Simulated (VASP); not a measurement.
# HoTl3: vacancies and antisites compared, part 2 of 2

Which native defect is cheapest in HoTl3, and how does that change with the growth condition? The start is a cell from a database of measured crystal structures.

VASP 6.6.1, plane waves and PAW; the level of theory is named at each step.

Still holding for the runs below: The data set Ho_3 holds the 4f electrons frozen in the core, so no f bands or f moments appear.

So far, formation energy of the neutral defect (eV): step 7 (energies of this defect, 31 atoms, defect vacancy, element …) 2.01.

### 8. The defect cell, 31 atoms, defect Tl vacancy

This step: PBEsol, 4f electrons in the core; plane waves and PAW (Tl, Ho_3) (VASP 6.6.1).

System of this step: Ho8Tl23. The cell holds 31 atoms: 23 Tl and 8 Ho. Its edges and angles: a = 9.332 Å, b = 9.332 Å, c = 9.332 Å, α = 90.0°, β = 90.0°, γ = 90.0°. It derives from HoTl3. Nearest the centre at fractional (0.250, 0.250, 0.000): Tl8 at 3.30 Å, Tl11 at 3.30 Å, Tl10 at 3.30 Å, Tl9 at 3.30 Å, Tl16 at 3.30 Å, Ho24 at 3.30 Å, Tl20 at 3.30 Å, Tl17 at 3.30 Å.

INCAR

```
SYSTEM = Ho8Tl23
PREC = Normal
ENCUT = 300
EDIFF = 1E-05
NELM = 120
ISMEAR = 1
SIGMA = 0.2
LREAL = Auto
ALGO = Fast
GGA = PS
LORBIT = 11
LWAVE = .FALSE.
LCHARG = .TRUE.
KPAR = 4
NCORE = 2
IBRION = 2
NSW = 50
ISIF = 2
EDIFFG = -0.03
POTIM = 0.4
MAXMIX = 40
ISYM = 2
```

POSCAR

```
Ho8Tl23
1.0
    9.3320000000      0.0000000000      0.0000000000
    0.0000000000      9.3320000000      0.0000000000
    0.0000000000      0.0000000000      9.3320000000
Tl Ho
23 8
Direct
    0.2500000000      0.2500000000      0.5000000000
    0.2500000000      0.7500000000      0.0000000000
    0.2500000000      0.7500000000      0.5000000000
    0.7500000000      0.2500000000      0.0000000000
    0.7500000000      0.2500000000      0.5000000000
    0.7500000000      0.7500000000      0.0000000000
    0.7500000000      0.7500000000      0.5000000000
    0.2500000000      0.0000000000      0.2500000000
    0.2500000000      0.0000000000      0.7500000000
    0.2500000000      0.5000000000      0.2500000000
    0.2500000000      0.5000000000      0.7500000000
    0.7500000000      0.0000000000      0.2500000000
    0.7500000000      0.0000000000      0.7500000000
    0.7500000000      0.5000000000      0.2500000000
    0.7500000000      0.5000000000      0.7500000000
    0.0000000000      0.2500000000      0.2500000000
    0.0000000000      0.2500000000      0.7500000000
    0.0000000000      0.7500000000      0.2500000000
    0.0000000000      0.7500000000      0.7500000000
    0.5000000000      0.2500000000      0.2500000000
    0.5000000000      0.2500000000      0.7500000000
    0.5000000000      0.7500000000      0.2500000000
    0.5000000000      0.7500000000      0.7500000000
    0.0000000000      0.0000000000      0.0000000000
    0.0000000000      0.0000000000      0.5000000000
    0.0000000000      0.5000000000      0.0000000000
    0.0000000000      0.5000000000      0.5000000000
    0.5000000000      0.0000000000      0.0000000000
    0.5000000000      0.0000000000      0.5000000000
    0.5000000000      0.5000000000      0.0000000000
    0.5000000000      0.5000000000      0.5000000000
```

KPOINTS

```
Automatic mesh
0
Monkhorst-Pack
3 3 3
0 0 0
```

Potentials, in the order of the species: Tl and Ho_3 (PBE family, release 64).

Launch:

```console
$ mpirun -np 8 vasp_std
```

The job ended after 2.5 min (8 MPI ranks of AMD EPYC 9R45, shared host; peak memory 2 GiB; 20 min of CPU time).

The run keeps the 16 symmetry operations of its start, so it cannot find a distortion of lower symmetry.

Relaxation path:

| step | energy less that of the first step (eV) | largest force (eV/Å) |
| --- | --- | --- |
| 1 | 0.0000 | 0.3666 |
| 2 | -0.0402 | 0.3188 |
| 3 | -0.1291 | 0.1839 |
| 4 | -0.1624 | 0.1778 |
| 5 | -0.1730 | 0.1346 |
| 6 | -0.1857 | 0.1119 |
| 7 | -0.2038 | 0.0671 |
| 8 | -0.2094 | 0.0340 |
| 9 | -0.2112 | 0.0156 |

The atoms that moved most (Å):

| atom | dx | dy | dz | length |
| --- | --- | --- | --- | --- |
| Tl11 | 0.000 | -0.088 | 0.107 | 0.138 |
| Tl21 | -0.088 | 0.000 | 0.107 | 0.138 |
| Tl17 | 0.088 | 0.000 | 0.107 | 0.138 |
| Tl9 | 0.000 | 0.088 | 0.107 | 0.138 |
| Tl16 | 0.088 | 0.000 | -0.107 | 0.138 |
| Tl20 | -0.088 | 0.000 | -0.107 | 0.138 |
| Tl8 | 0.000 | 0.088 | -0.107 | 0.138 |
| Tl10 | 0.000 | -0.088 | -0.107 | 0.138 |

The relaxed structure:

```xyz
31
Lattice="9.3320 0.0000 0.0000 0.0000 9.3320 0.0000 0.0000 0.0000 9.3320" Properties=species:S:1:pos:R:3 pbc="T T T"
Tl    2.3330    2.3330    4.6660
Tl    2.3330    6.9990    0.0000
Tl    2.3330    6.9990    4.6660
Tl    6.9990    2.3330    0.0000
Tl    6.9990    2.3330    4.6660
Tl    6.9990    6.9990    0.0000
Tl    6.9990    6.9990    4.6660
Tl    2.3330    0.0876    2.2260
Tl    2.3330    0.0876    7.1060
Tl    2.3330    4.5784    2.2260
Tl    2.3330    4.5784    7.1060
Tl    6.9990    0.0308    2.3556
Tl    6.9990    0.0308    6.9764
Tl    6.9990    4.6352    2.3556
Tl    6.9990    4.6352    6.9764
Tl    0.0876    2.3330    2.2260
Tl    0.0876    2.3330    7.1060
Tl    0.0308    6.9990    2.3556
Tl    0.0308    6.9990    6.9764
Tl    4.5784    2.3330    2.2260
Tl    4.5784    2.3330    7.1060
Tl    4.6352    6.9990    2.3556
Tl    4.6352    6.9990    6.9764
Ho   -0.0443   -0.0443    0.0000
Ho    0.0330    0.0330    4.6660
Ho   -0.0443    4.7103    0.0000
Ho    0.0330    4.6330    4.6660
Ho    4.7103   -0.0443    0.0000
Ho    4.6330    0.0330    4.6660
Ho    4.7103    4.7103    0.0000
Ho    4.6330    4.6330    4.6660
```

This step gave:

```
electronic cycles       : 129
electrons               : 141
free energy (TOTEN)     : -108.2095 eV
energy at zero smearing : -108.2125 eV
Fermi energy            : 4.784 eV
```

Valence density in the ab plane at fractional z = 0.000, through the centre, with atoms of Tl and Ho within 0.45 Å of it. It is the smooth field of the valence electrons, not physical close to the nuclei.

Ten even steps from '0' (0.0 e/Å³) to '9' (2.8 e/Å³), each cell a mean:
```
96300000001489731000000258
53100000000245420000000125
11000000000011100000000001
00000000000000000000000000
00000000000000000000000000
00000000000000000000000000
00000000000000000000000000
00000000000000000000000000
00000000000000000000000000
32100000000123210000000013
75200000001367630000000147
97300000001589841000000269
86200000001478730000000158
43100000000134310000000024
10000000000011000000000001
00000000000000000000000000
00000000000000000000000000
00000000000000000000000000
00000000000000000000000000
00000000000000000000000000
00000000000000000000000000
21000000000122100000000012
64100000000356520000000136
97300000001589841000000269
```
Columns run along a (9.3 Å), rows up along b (9.3 Å). Atoms in or near the plane, at fractional coordinates: Tl at (0.25, 0.75), Tl at (0.75, 0.25), Tl at (0.75, 0.75), Ho at (0.00, 0.00), Ho at (0.00, 0.50), Ho at (0.50, 0.00), Ho at (0.50, 0.50).

The run ended after 9 ionic steps, 0.211 eV below its first step, once the forces on the free atoms met EDIFFG = -0.03.

The 12 first neighbours (Ho and Tl) lie 3.30 Å from the site in the perfect crystal and 3.23 Å on average after the relaxation (-2.1 %, spread from 3.16 to 3.36 Å).

### 9. This defect's formation energies, 31 atoms, defect vacancy, element Tl

This step: point defect, PBEsol; plane waves and PAW (VASP 6.6.1).

No new run; the numbers come from the runs before.

This step gave:

```yaml
formation_energy_of_the_neutral_defect: 0.9994 eV
```

Formation energy:

| formation energy (eV) | largest move (Å) |
| --- | --- |
| 0.9994 | 0.1383 |

E_f is E(defect cell) less E(perfect cell), corrected for the atoms exchanged with their references.

References, in eV an atom: Ho -4.942 (crystal P6_3/mmc) and Tl -2.639 (crystal P6_3/mmc). They were run at the supercell's cutoff and functional, without U, and count each element from its own phase.

### 10. Relaxing the defect, 32 atoms, defect Ho on the Tl site

This step: PBEsol, 4f electrons in the core; plane waves and PAW (Ho_3, Tl) (VASP 6.6.1).

System of this step: Ho9Tl23. The cell holds 32 atoms: 9 Ho and 23 Tl. Cell: a = 9.332 Å, b = 9.332 Å, c = 9.332 Å, α = 90.0°, β = 90.0°, γ = 90.0°. It derives from HoTl3. Nearest the centre at fractional (0.250, 0.250, 0.000): Ho1 at 0.00 Å, Ho2 at 3.30 Å, Ho4 at 3.30 Å, Ho6 at 3.30 Å, Ho8 at 3.30 Å, Tl19 at 3.30 Å, Tl18 at 3.30 Å, Tl17 at 3.30 Å.

INCAR: that of step 8 with these lines changed.

```diff
@@ -1,2 +1,2 @@
-SYSTEM = Ho8Tl23
+SYSTEM = Ho9Tl23
 PREC = Normal
```

POSCAR: that of step 8 with these lines changed.

```diff
@@ -1,2 +1,2 @@
-Ho8Tl23
+Ho9Tl23
 1.0
@@ -5,5 +5,14 @@
     0.0000000000      0.0000000000      9.3320000000
-Tl Ho
-23 8
+Ho Tl
+9 23
 Direct
+    0.2500000000      0.2500000000      0.0000000000
+    0.0000000000      0.0000000000      0.0000000000
+    0.0000000000      0.0000000000      0.5000000000
+    0.0000000000      0.5000000000      0.0000000000
+    0.0000000000      0.5000000000      0.5000000000
+    0.5000000000      0.0000000000      0.0000000000
+    0.5000000000      0.0000000000      0.5000000000
+    0.5000000000      0.5000000000      0.0000000000
+    0.5000000000      0.5000000000      0.5000000000
     0.2500000000      0.2500000000      0.5000000000
@@ -31,9 +40 @@
     0.5000000000      0.7500000000      0.7500000000
-    0.0000000000      0.0000000000      0.0000000000
-    0.0000000000      0.0000000000      0.5000000000
-    0.0000000000      0.5000000000      0.0000000000
-    0.0000000000      0.5000000000      0.5000000000
-    0.5000000000      0.0000000000      0.0000000000
-    0.5000000000      0.0000000000      0.5000000000
-    0.5000000000      0.5000000000      0.0000000000
-    0.5000000000      0.5000000000      0.5000000000
```

KPOINTS is that of step 8.

PAW data sets: Ho_3 and Tl (PBE family, release 64).

Launch:

```console
$ mpirun -np 8 vasp_std
```

It took 3.8 min on 8 MPI ranks; peak memory 2 GiB; 30 min of CPU time.

The steps of the relaxation:

| step | energy less that of the first step (eV) | largest force (eV/Å) |
| --- | --- | --- |
| 1 | 0.0000 | 0.5319 |
| 2 | -0.0539 | 0.4555 |
| 3 | -0.1641 | 0.1904 |
| 4 | -0.1347 | 0.4062 |
| 5 | -0.1938 | 0.1264 |
| 6 | -0.2078 | 0.0830 |
| 7 | -0.2177 | 0.0684 |
| 8 | -0.2184 | 0.0771 |
| 9 | -0.2209 | 0.0456 |
| 10 | -0.2222 | 0.0197 |

The atoms that moved most (Å):

| atom | dx | dy | dz | length |
| --- | --- | --- | --- | --- |
| Ho2 | -0.101 | -0.101 | 0.000 | 0.143 |
| Ho4 | -0.101 | 0.101 | 0.000 | 0.143 |
| Ho8 | 0.101 | 0.101 | 0.000 | 0.143 |
| Ho6 | 0.101 | -0.101 | 0.000 | 0.143 |
| Tl30 | -0.031 | 0.000 | 0.060 | 0.068 |
| Tl20 | 0.000 | -0.031 | 0.060 | 0.068 |
| Tl18 | 0.000 | 0.031 | 0.060 | 0.068 |
| Tl26 | 0.031 | 0.000 | 0.060 | 0.068 |

The relaxed structure:

```xyz
32
Lattice="9.3320 0.0000 0.0000 0.0000 9.3320 0.0000 0.0000 0.0000 9.3320" Properties=species:S:1:pos:R:3 pbc="T T T"
Ho    2.3330    2.3330    0.0000
Ho   -0.1008   -0.1008    0.0000
Ho    0.0129    0.0129    4.6660
Ho   -0.1008    4.7668    0.0000
Ho    0.0129    4.6531    4.6660
Ho    4.7668   -0.1008    0.0000
Ho    4.6531    0.0129    4.6660
Ho    4.7668    4.7668    0.0000
Ho    4.6531    4.6531    4.6660
Tl    2.3330    2.3330    4.6660
Tl    2.3330    6.9990    0.0000
Tl    2.3330    6.9990    4.6660
Tl    6.9990    2.3330    0.0000
Tl    6.9990    2.3330    4.6660
Tl    6.9990    6.9990    0.0000
Tl    6.9990    6.9990    4.6660
Tl    2.3330    0.0305    2.2725
Tl    2.3330    0.0305    7.0595
Tl    2.3330    4.6355    2.2725
Tl    2.3330    4.6355    7.0595
Tl    6.9990    0.0281    2.3706
Tl    6.9990    0.0281    6.9614
Tl    6.9990    4.6379    2.3706
Tl    6.9990    4.6379    6.9614
Tl    0.0305    2.3330    2.2725
Tl    0.0305    2.3330    7.0595
Tl    0.0281    6.9990    2.3706
Tl    0.0281    6.9990    6.9614
Tl    4.6355    2.3330    2.2725
Tl    4.6355    2.3330    7.0595
Tl    4.6379    6.9990    2.3706
Tl    4.6379    6.9990    6.9614
```

The run ended after 10 ionic steps, 0.222 eV below its first step, once the forces on the free atoms met EDIFFG = -0.03.

The 12 first neighbours (Ho and Tl) lie 3.30 Å from the site in the perfect crystal and 3.30 Å on average after the relaxation (+0.1 %, spread from 3.24 to 3.44 Å).

### 11. This defect's formation energies, 32 atoms, defect substitution, element Tl

This step: point defect, PBEsol; plane waves and PAW (VASP 6.6.1).

This step runs nothing: it gathers the runs above.

The formation energy is the energy of the relaxed defect cell less that of the perfect cell, with each removed atom booked to its reference and each added atom taken from it.

References, in eV an atom: Ho -4.942 (crystal P6_3/mmc) and Tl -2.639 (crystal P6_3/mmc). They were run at the supercell's cutoff and functional, without U, and count each element from its own phase.

### 12. Relaxing the defect, 32 atoms, defect Tl on the Ho site

This step: PBEsol, 4f electrons in the core; plane waves and PAW (Tl, Ho_3) (VASP 6.6.1).

System of this step: Ho7Tl25. The cell holds 32 atoms: 25 Tl and 7 Ho. Its edges and angles: a = 9.332 Å, b = 9.332 Å, c = 9.332 Å, α = 90.0°, β = 90.0°, γ = 90.0°. It derives from HoTl3. Nearest the centre at fractional (0.000, 0.000, 0.000): Tl25 at 0.00 Å, Tl1 at 3.30 Å, Tl7 at 3.30 Å, Tl3 at 3.30 Å, Tl13 at 3.30 Å, Tl14 at 3.30 Å, Tl10 at 3.30 Å, Tl5 at 3.30 Å.

INCAR: that of step 10 with these lines changed.

```diff
@@ -1,2 +1,2 @@
-SYSTEM = Ho9Tl23
+SYSTEM = Ho7Tl25
 PREC = Normal
```

POSCAR: that of step 10 with these lines changed.

```diff
@@ -1,2 +1,2 @@
-Ho9Tl23
+Ho7Tl25
 1.0
@@ -5,14 +5,6 @@
     0.0000000000      0.0000000000      9.3320000000
-Ho Tl
-9 23
+Tl Ho
+25 7
 Direct
     0.2500000000      0.2500000000      0.0000000000
-    0.0000000000      0.0000000000      0.0000000000
-    0.0000000000      0.0000000000      0.5000000000
-    0.0000000000      0.5000000000      0.0000000000
-    0.0000000000      0.5000000000      0.5000000000
-    0.5000000000      0.0000000000      0.0000000000
-    0.5000000000      0.0000000000      0.5000000000
-    0.5000000000      0.5000000000      0.0000000000
-    0.5000000000      0.5000000000      0.5000000000
     0.2500000000      0.2500000000      0.5000000000
@@ -40 +32,9 @@
     0.5000000000      0.7500000000      0.7500000000
+    0.0000000000      0.0000000000      0.0000000000
+    0.0000000000      0.0000000000      0.5000000000
+    0.0000000000      0.5000000000      0.0000000000
+    0.0000000000      0.5000000000      0.5000000000
+    0.5000000000      0.0000000000      0.0000000000
+    0.5000000000      0.0000000000      0.5000000000
+    0.5000000000      0.5000000000      0.0000000000
+    0.5000000000      0.5000000000      0.5000000000
```

KPOINTS is that of step 10.

Potentials, in the order of the species: Tl and Ho_3 (PBE family, release 64).

Launch:

```console
$ mpirun -np 8 vasp_std
```

It took 29 s on 8 MPI ranks; peak memory 1.8 GiB; 3.7 min of CPU time.

Step by step:

| step | energy less that of the first step (eV) | largest force (eV/Å) |
| --- | --- | --- |
| 1 | 0.0000 | 0.0813 |
| 2 | -0.0028 | 0.0637 |
| 3 | -0.0071 | 0.0129 |

The atoms that moved most (Å):

| atom | dx | dy | dz | length |
| --- | --- | --- | --- | --- |
| Tl1 | 0.009 | 0.009 | 0.000 | 0.013 |
| Tl9 | 0.009 | 0.000 | 0.009 | 0.013 |
| Tl17 | 0.000 | 0.009 | 0.009 | 0.013 |
| Tl5 | -0.009 | 0.009 | 0.000 | 0.013 |
| Tl10 | 0.009 | 0.000 | -0.009 | 0.013 |
| Tl13 | -0.009 | 0.000 | 0.009 | 0.013 |
| Tl18 | 0.000 | 0.009 | -0.009 | 0.013 |
| Tl3 | 0.009 | -0.009 | 0.000 | 0.013 |

The relaxed structure:

```cif
data_structure
_symmetry_space_group_name_H-M 'P 1'
_symmetry_Int_Tables_number 1
_cell_length_a 9.3320
_cell_length_b 9.3320
_cell_length_c 9.3320
_cell_angle_alpha 90.000
_cell_angle_beta 90.000
_cell_angle_gamma 90.000
_cell_volume 812.69
loop_
_atom_site_label
_atom_site_type_symbol
_atom_site_fract_x
_atom_site_fract_y
_atom_site_fract_z
_atom_site_occupancy
Tl1 Tl 0.25095 0.25095 0.00000 1
Tl2 Tl 0.24996 0.24996 0.50000 1
Tl3 Tl 0.25095 0.74905 0.00000 1
Tl4 Tl 0.24996 0.75004 0.50000 1
Tl5 Tl 0.74905 0.25095 0.00000 1
Tl6 Tl 0.75004 0.24996 0.50000 1
Tl7 Tl 0.74905 0.74905 0.00000 1
Tl8 Tl 0.75004 0.75004 0.50000 1
Tl9 Tl 0.25095 0.00000 0.25095 1
Tl10 Tl 0.25095 0.00000 0.74905 1
Tl11 Tl 0.24996 0.50000 0.24996 1
Tl12 Tl 0.24996 0.50000 0.75004 1
Tl13 Tl 0.74905 0.00000 0.25095 1
Tl14 Tl 0.74905 0.00000 0.74905 1
Tl15 Tl 0.75004 0.50000 0.24996 1
Tl16 Tl 0.75004 0.50000 0.75004 1
Tl17 Tl 0.00000 0.25095 0.25095 1
Tl18 Tl 0.00000 0.25095 0.74905 1
Tl19 Tl 0.00000 0.74905 0.25095 1
Tl20 Tl 0.00000 0.74905 0.74905 1
Tl21 Tl 0.50000 0.24996 0.24996 1
Tl22 Tl 0.50000 0.24996 0.75004 1
Tl23 Tl 0.50000 0.75004 0.24996 1
Tl24 Tl 0.50000 0.75004 0.75004 1
Tl25 Tl 0.00000 0.00000 0.00000 1
Ho26 Ho 0.00000 0.00000 0.50000 1
Ho27 Ho 0.00000 0.50000 0.00000 1
Ho28 Ho 0.00000 0.50000 0.50000 1
Ho29 Ho 0.50000 0.00000 0.00000 1
Ho30 Ho 0.50000 0.00000 0.50000 1
Ho31 Ho 0.50000 0.50000 0.00000 1
Ho32 Ho 0.50000 0.50000 0.50000 1
```

The run ended after 3 ionic steps, 0.007 eV below its first step, once the forces on the free atoms met EDIFFG = -0.03.

The 12 first neighbours (Tl) lie 3.30 Å from the site in the perfect crystal and 3.31 Å on average after the relaxation (+0.4 %).

### 13. This defect's formation energies, 32 atoms, defect substitution, element Ho

This step: point defect, PBEsol; plane waves and PAW (VASP 6.6.1).

This step runs nothing: it gathers the runs above.

The formation energy is the energy of the relaxed defect cell less that of the perfect cell, with each removed atom booked to its reference and each added atom taken from it.

References, in eV an atom: Ho -4.942 (crystal P6_3/mmc) and Tl -2.639 (crystal P6_3/mmc). They were run at the supercell's cutoff and functional, without U, and count each element from its own phase.

### 14. All defects in both limits

This step: native point defects, PBEsol; plane waves and PAW (VASP 6.6.1).

No new run; the numbers come from the runs before.

Neutral cells; the limits come from the host's formation enthalpy alone. Formation energies:

| defect | charge | formation energy, Tl-rich (eV) | formation energy, Ho-rich (eV) |
| --- | --- | --- | --- |
| Ho vacancy | 0 | 0.883 | 2.007 |
| Tl vacancy | 0 | 0.999 | 0.625 |
| Ho on the Tl site | 0 | 1.219 | -0.279 |
| Tl on the Ho site | 0 | 0.854 | 2.352 |

### 15. Results

```json
{"host formation enthalpy": "-0.281 eV/atom"}
```

**Reading.** In the Tl-rich limit the cheapest defect is the Tl on the Ho site, at 0.85 eV, with the Ho vacancy only 0.03 eV above it. In the Ho-rich limit the cheapest defect is the Ho on the Tl site, at -0.28 eV. A negative value means that the stoichiometric crystal is not stable at this limit, which then lies outside its range. The supercell of 32 atoms is small. Potential shifts are not applied, only the charges listed were run, and a negative energy can also mean that the host's structure gives way. Each defect was run on one site, no other kinds were tried, and all belong to one structure, the phase of space group Pm-3m. The limits are set by the pure elements; where other compounds of the two lie between, the true range is narrower and the order of defects can differ.

[Lines on the potential files, build, host, timing and source positions are cut from VASP's logs without a mark.]

[Logs are printed without paths, hosts, clocks, repeated set-up lines and the standing remarks that a program may print on its own settings, such as how far it seeks lower states.]

[Hosts, paths, dates, database ids (printed as entryN), source tags and the programs' standing remarks are cut or masked in the printed files.]

[Runs that stopped without an error message from VASP are left out.]

[In band tables of VASP the shares of atoms and orbitals are scaled to a sum of 1 inside the atoms' spheres.]
